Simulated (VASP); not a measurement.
# GdRh (Pm-3m) in VASP: electric field gradients with r2SCAN

Aim: the electric field gradients of GdRh with r2SCAN.

Program: VASP 6.6.1. These are calculated values, not measurements. Logs are shortened: lines on timing, memory, paths and dates and some standing lists are left out, and cuts for length are marked.

### 1 The cell of the first run

It takes space group Pm-3m (No. 221, cubic). The conventional cell has a = 3.389 Å, b = 3.389 Å, c = 3.389 Å, α = 90.00°, β = 90.00°, γ = 90.00°. Within 3.9 Å of Gd (site symmetry m-3m) lie 8 Rh at 2.93 Å and 6 Gd at 3.39 Å. Rh (site symmetry m-3m) has 8 Gd at 2.93 Å and 6 Rh at 3.39 Å within 3.9 Å.

### 2 Electric field gradients, r2SCAN, collinear spin, ferromagnetic start (19.45 Å³/atom)

Contents of POSCAR:

```
GdRh
1.0
    3.3885753901      0.0000000000      0.0000000000
    0.0000000000      3.3885753901      0.0000000000
    0.0000000000      0.0000000000      3.3885753901
Gd Rh
1 1
Direct
    0.0000000000      0.0000000000      0.0000000000
    0.5000000000      0.5000000000      0.5000000000
```

Contents of INCAR.step1:

```
SYSTEM = GdRh
ALGO = Normal
EDIFF = 1E-4
ENCUT = 520
GGA = PE
ISMEAR = -1
ISPIN = 2
LASPH = .TRUE.
LCHARG = .FALSE.
LMAXMIX = 6
LREAL = .FALSE.
LWAVE = .TRUE.
MAGMOM = 7 0
NBANDS = 28
NELM = 150
PREC = Accurate
SIGMA = 0.05
```

Contents of INCAR.step2:

```
SYSTEM = GdRh
ALGO = Normal
EDIFF = 1E-8
ENCUT = 520
ISIF = 2
ISMEAR = -1
ISPIN = 2
ISTART = 1
LASPH = .TRUE.
LCHARG = .FALSE.
LEFG = .TRUE.
LMAXMIX = 6
LMIXTAU = .TRUE.
LORBIT = 11
LREAL = .FALSE.
LWAVE = .FALSE.
MAGMOM = 7 0
METAGGA = R2SCAN
NBANDS = 28
NELM = 150
PREC = Accurate
SIGMA = 0.05
```

Contents of KPOINTS:

```
k-points
0
G
  10 10 10
  0 0 0
```

Potentials or basis: VASP PAW PBE potentials, release 64 (Gd, Rh_pv).

Launch:

```sh
$ cat potpaw_PBE.64/Gd/POTCAR potpaw_PBE.64/Rh_pv/POTCAR > POTCAR
$ cp INCAR.step1 INCAR
$ mpirun -np 1 vasp_std > vasp.out
$ cp INCAR.step2 INCAR
$ mpirun -np 1 vasp_std > vasp.out
```

OUTCAR:

```text
SYSTEM = GdRh
   EDIFF = 1E-8
   ENCUT = 520
   ISIF = 2
   ISMEAR = -1
   ISPIN = 2
   ISTART = 1
   LASPH = .TRUE.
   LORBIT = 11
   LREAL = .FALSE.
   METAGGA = R2SCAN
   NELM = 150
   PREC = Accurate

 ion  position               nearest neighbor table
   1  0.000  0.000  0.000-   2 2.93   2 2.93   2 2.93   2 2.93   2 2.93   2 2.93   2 2.93   2 2.93

   2  0.500  0.500  0.500-   1 2.93   1 2.93   1 2.93   1 2.93   1 2.93   1 2.93   1 2.93   1 2.93

  LATTYP: Found a simple cubic cell.
 ALAT       =     3.3885753901

  Lattice vectors:

 A1 = (   3.3885753901,   0.0000000000,   0.0000000000)
 A2 = (   0.0000000000,   3.3885753901,   0.0000000000)
 A3 = (   0.0000000000,   0.0000000000,   3.3885753901)

Analysis of symmetry for initial positions (statically):
=====================================================================
 Subroutine PRICEL returns:
 Original cell was already a primitive cell.

 Routine SETGRP: Setting up the symmetry group for a
 simple cubic supercell.

 Subroutine GETGRP returns: Found 48 space group operations
 (whereof 48 operations were pure point group operations)
 out of a pool of 48 trial point group operations.

The static configuration has the point symmetry O_h .

Analysis of symmetry for dynamics (positions and initial velocities):
=====================================================================
 Subroutine PRICEL returns:
 Original cell was already a primitive cell.

 Routine SETGRP: Setting up the symmetry group for a
 simple cubic supercell.

 Subroutine GETGRP returns: Found 48 space group operations
 (whereof 48 operations were pure point group operations)
 out of a pool of 48 trial point group operations.

The dynamic configuration has the point symmetry O_h .

Analysis of structural, dynamic, and magnetic symmetry:
=====================================================================
 Subroutine PRICEL returns:
 Original cell was already a primitive cell.

 Routine SETGRP: Setting up the symmetry group for a
 simple cubic supercell.

 Subroutine GETGRP returns: Found 48 space group operations
 (whereof 48 operations were pure point group operations)
 out of a pool of 48 trial point group operations.

The overall configuration has the point symmetry O_h .

 Subroutine INISYM returns: Found 48 space group operations
 (whereof 48 operations are pure point group operations),
 and found     1 'primitive' translations

----------------------------------------------------------------------------------------

                                     Primitive cell

  volume of cell :      38.9091

  direct lattice vectors                    reciprocal lattice vectors
     3.388575390  0.000000000  0.000000000     0.295109267  0.000000000  0.000000000
     0.000000000  3.388575390  0.000000000     0.000000000  0.295109267  0.000000000
     0.000000000  0.000000000  3.388575390     0.000000000  0.000000000  0.295109267

  length of vectors
     3.388575390  3.388575390  3.388575390     0.295109267  0.295109267  0.295109267

  position of ions in fractional coordinates (direct lattice)
     0.000000000  0.000000000  0.000000000
     0.500000000  0.500000000  0.500000000

  ion indices of the primitive-cell ions
   primitive index   ion index
                 1           1
                 2           2

----------------------------------------------------------------------------------------

 KPOINTS: k-points

Automatic generation of k-mesh.
 Grid dimensions read from file:
 generate k-points for:   10   10   10

 Generating k-lattice:

  Cartesian coordinates                     Fractional coordinates (reciprocal lattice)
     0.029510927  0.000000000  0.000000000     0.100000000  0.000000000  0.000000000
     0.000000000  0.029510927  0.000000000     0.000000000  0.100000000  0.000000000
     0.000000000  0.000000000  0.029510927     0.000000000  0.000000000  0.100000000

  Length of vectors
     0.029510927  0.029510927  0.029510927

  Shift w.r.t. Gamma in fractional coordinates (k-lattice)
     0.000000000  0.000000000  0.000000000

 Subroutine IBZKPT returns following result:
 ===========================================

 Found     56 irreducible k-points:

 Following reciprocal coordinates:
            Coordinates               Weight
  0.000000  0.000000  0.000000      1.000000
  0.100000  0.000000  0.000000      6.000000
  0.200000  0.000000  0.000000      6.000000
  0.300000  0.000000  0.000000      6.000000
  0.400000  0.000000  0.000000      6.000000
  0.500000  0.000000  0.000000      3.000000
[... 16 lines left out ...]
  0.200000  0.100000  0.100000     24.000000
  0.300000  0.100000  0.100000     24.000000
 [... further k-points ...]
   k-points           NKPTS =     56   k-points in BZ     NKDIM =     56   number of bands    NBANDS=     28
   number of dos      NEDOS =    301   number of ions     NIONS =      2
   total plane-waves  NPLWV =  21952
   dimension x,y,z NGX =    28 NGY =   28 NGZ =   28
   dimension x,y,z NGXF=    56 NGYF=   56 NGZF=   56
   ions per type =               1   1
   NGX,Y,Z   is equivalent  to a cutoff of  13.74, 13.74, 13.74 a.u.
   NGXF,Y,Z  is equivalent  to a cutoff of  27.47, 27.47, 27.47 a.u.
 SYSTEM =  GdRh
   PREC   = accura    normal or accurate (medium, high low for compatibility)
   ISTART =      1    job   : 0-new  1-cont  2-samecut
   ICHARG =      0    charge: 1-file 2-atom 10-const
   ISPIN  =      2    spin polarized calculation?
   LNONCOLLINEAR =      F non collinear calculations
   LSORBIT =      F    spin-orbit coupling
   LASPH  =      T    aspherical Exc in radial PAW
   ENCUT  =  520.0 eV  38.22 Ry    6.18 a.u.   6.30  6.30  6.30*2*pi/ulx,y,z
   NELM   =    150;   NELMIN=  2; NELMDL=  0     # of ELM steps
   EDIFF  = 0.1E-07   stopping-criterion for ELM
   LREAL  =      F    real-space projection
   EDIFFG = 0.1E-06   stopping-criterion for IOM
   NSW    =      0    number of steps for IOM
   IBRION =     -1    ionic relax: 0-MD 1-quasi-New 2-CG
   NFREE  =      0    steps in history (QN), initial steepest desc. (CG)
   ISIF   =      2    stress and relaxation
   ISYM   =      2    0-nonsym 1-usesym 2-fastsym
   POTIM  = 0.5000    time-step for ionic-motion
   TEBEG  =    0.0;   TEEND  =   0.0 temperature during run
   PSTRESS=    0.0 pullay stress
   NELECT =      33.0000    total number of electrons
   NUPDOWN=      -1.0000    fix difference up-down
   EMIN   =  10.00;   EMAX   =-10.00  energy-range for DOS
   EFERMI =   0.00;   METHOD = LEGACY
   ISMEAR =    -1;   SIGMA  =   0.05  broadening in eV -4-tet -1-fermi 0-gaus
   EFERMI_NEDOS =   21; number of points for ismear=-14 and -15
   IALGO  =     38    algorithm
   IMIX   =      4    mixing-type and parameters
     AMIX     =   0.40;   BMIX     =  1.00
     AMIX_MAG =   1.60;   BMIX_MAG =  1.00
  volume/ion in A,a.u.               =      19.45       131.29
  Fermi-wavevector in a.u.,A,eV,Ry     =   1.549633  2.928383 32.672540  2.401364
  Thomas-Fermi vector in A             =   2.654412
   LORBIT       =     11    0 simple, 1 ext, 2 COOP (PROOUT), +10 PAW based schemes
   METAGGA = R2SCAN    functional components
   LHFCALC =     F    Hartree Fock is set to
   AEXX    =    0.0000 exact exchange contribution
   IVDW    =     0    specifies the selected vdW correction
   LEPSILON=     F    determine dielectric tensor
   LRPA    =     F    only Hartree local field effects (RPA)
 spin polarized calculation
  energy-cutoff  :      520.00
  volume of cell :       38.91
 maximum number of plane-waves:      1068
 NGX is ok and might be reduce to    28
   NGX = 13   NGY = 13   NGZ = 13

 number of electron      33.0000014 magnetization       6.9207737

 Free energy of the ion-electron system (eV)
  ---------------------------------------------------
  ext. energy  EPLUGINS =         0.00000000
  ---------------------------------------------------
  free energy    TOTEN  =       -66.75601382 eV

  energy without entropy =      -66.74714826  energy(sigma->0) =      -66.75158104

 E-fermi :   6.9163     XC(G=0): -13.1274

 val. band max:        6.8883857008   @ k =   0.5000   0.5000   0.3000
 cond. band min:       6.9521912307   @ k =   0.5000   0.3000   0.3000
 fundamental gap:      0.0638055299
 Fermi energy:         6.9162900789

 spin component 1

 k-point     1 :       0.0000    0.0000    0.0000
  band No.  band energies     occupation
      1     -40.3768      1.00000
      2     -40.3768      1.00000
      3     -40.3768      1.00000
      4     -39.6839      1.00000
      5     -16.1277      1.00000
      6     -16.1277      1.00000
[... 20 lines left out ...]
     27      15.7975      0.00000
     28      15.7975      0.00000
[... 683 lines left out ...]
 k-point    24 :       0.3000    0.1000    0.1000
  band No.  band energies     occupation
      1     -40.4369      1.00000
      2     -40.3793      1.00000
      3     -40.3776      1.00000
      4     -39.6027      1.00000
      5     -16.5983      1.00000
      6     -16.1628      1.00000
[... 20 lines left out ...]
     27      19.1359      0.00000
     28      19.9472      0.00000

 [... further k-points ...]

 spin component 2

 k-point     1 :       0.0000    0.0000    0.0000
  band No.  band energies     occupation
      1     -40.7386      1.00000
      2     -40.7386      1.00000
      3     -40.7386      1.00000
      4     -35.9441      1.00000
      5     -13.5190      1.00000
      6     -13.5190      1.00000
[... 20 lines left out ...]
     27      16.6141      0.00000
     28      16.6141      0.00000
[... 683 lines left out ...]
 k-point    24 :       0.3000    0.1000    0.1000
  band No.  band energies     occupation
      1     -40.7671      1.00000
      2     -40.7400      1.00000
      3     -40.7394      1.00000
      4     -35.8812      1.00000
      5     -14.1115      1.00000
      6     -13.5641      1.00000
[... 20 lines left out ...]
     27      20.1054      0.00000
     28      20.7919      0.00000

 [... further k-points ...]

------------------------ aborting loop because EDIFF is reached ----------------------------------------

  FORCE on cell =-STRESS in cart. coord.  units (eV):
  Direction    XX          YY          ZZ          XY          YZ          ZX
  --------------------------------------------------------------------------------------
  -------------------------------------------------------------------------------------
  Total        1.5649264      1.5649264      1.5649264      0.0000000      0.0000000      0.0000000
  in kB       64.4396309     64.4396309     64.4396309      0.0000000      0.0000000      0.0000000
  external PRESSURE =      64.4396309 kB  Pullay stress =       0.0000000 kB

 VOLUME and BASIS-vectors are now :
 -----------------------------------------------------------------------------
  energy-cutoff  :      520.00
  volume of cell :       38.91
      direct lattice vectors                 reciprocal lattice vectors
     3.388575390  0.000000000  0.000000000     0.295109267  0.000000000  0.000000000
     0.000000000  3.388575390  0.000000000     0.000000000  0.295109267  0.000000000
     0.000000000  0.000000000  3.388575390     0.000000000  0.000000000  0.295109267

 POSITION                                       TOTAL-FORCE (eV/Angst)
 -----------------------------------------------------------------------------------
      0.00000      0.00000      0.00000         0.000000      0.000000      0.000000
      1.69429      1.69429      1.69429         0.000000      0.000000      0.000000
 -----------------------------------------------------------------------------------
    total drift:                                0.000000      0.000000      0.000000

  FREE ENERGIE OF THE ION-ELECTRON SYSTEM (eV)
  ---------------------------------------------------
  free  energy   TOTEN  =       -66.7560138176 eV

  energy  without entropy=      -66.7471482584  energy(sigma->0) =      -66.75158104

 Electric field gradients (V/A^2)
---------------------------------------------------------------------
 ion       V_xx      V_yy      V_zz      V_xy      V_xz      V_yz
---------------------------------------------------------------------
   1       0.000    -0.000     0.000     0.000    -0.000     0.000
   2      -0.000    -0.000     0.000     0.000    -0.000     0.000
---------------------------------------------------------------------

 Electric field gradients after diagonalization (V/A^2)
 (convention: |V_zz| > |V_xx| > |V_yy|)
----------------------------------------------------------------------
 ion       V_xx      V_yy      V_zz     asymmetry (V_yy - V_xx)/ V_zz
----------------------------------------------------------------------
   1       0.000     0.000    -0.000       0.133
   2      -0.000    -0.000     0.000       0.246
----------------------------------------------------------------------

           NMR quadrupolar parameters

 Cq : quadrupolar parameter    Cq=e*Q*V_zz/h
 eta: asymmetry parameters     (V_yy - V_xx)/ V_zz
 Q  : nuclear electric quadrupole moment in mb (millibarn)
----------------------------------------------------------------------
 ion       Cq(MHz)       eta       Q (mb)
----------------------------------------------------------------------
   1      -0.000       0.133       1.000
   2       0.000       0.246       1.000
----------------------------------------------------------------------

 total charge

# of ion       s       p       d       f       tot
--------------------------------------------------
    1        2.078   5.645   0.600   6.981  15.303
    2        0.460   6.147   7.331   0.000  13.938
--------------------------------------------------
tot          2.538  11.792   7.930   6.981  29.241

 magnetization (x)

# of ion       s       p       d       f       tot
--------------------------------------------------
    1        0.004  -0.113   0.109   6.844   6.843
    2       -0.035   0.024  -0.335   0.000  -0.346
--------------------------------------------------
tot         -0.031  -0.089  -0.227   6.844   6.497
```

Run time: 11 min. Hardware: 1 thread of Intel Xeon Platinum 8259CL at 2.50GHz (Skylake/Cascade Lake), shared host; peak memory 0.27 GiB.

Results:

| Property | Result |
| --- | --- |
| Free energy | -66.7560 eV |
| Pressure | 6.4 GPa |
| Net moment | 6.92 μB per cell |
| Site moments | Gd +6.84; Rh -0.35 μB |
| Largest electric field gradient by atom | zero within the noise of the run |
| Valence electrons inside the program's atomic spheres | Gd 15.30; Rh 13.94 |

Caveat: the cell stands under pressure; the PAW data sets were made with another functional, which shifts forces and pressure a little; spin-orbit coupling is left out, which moves the levels of the heavy elements; semilocal functionals describe open f shells poorly, which spoils levels, moments and volumes. The state reached can hang on the start; a lower one may exist.
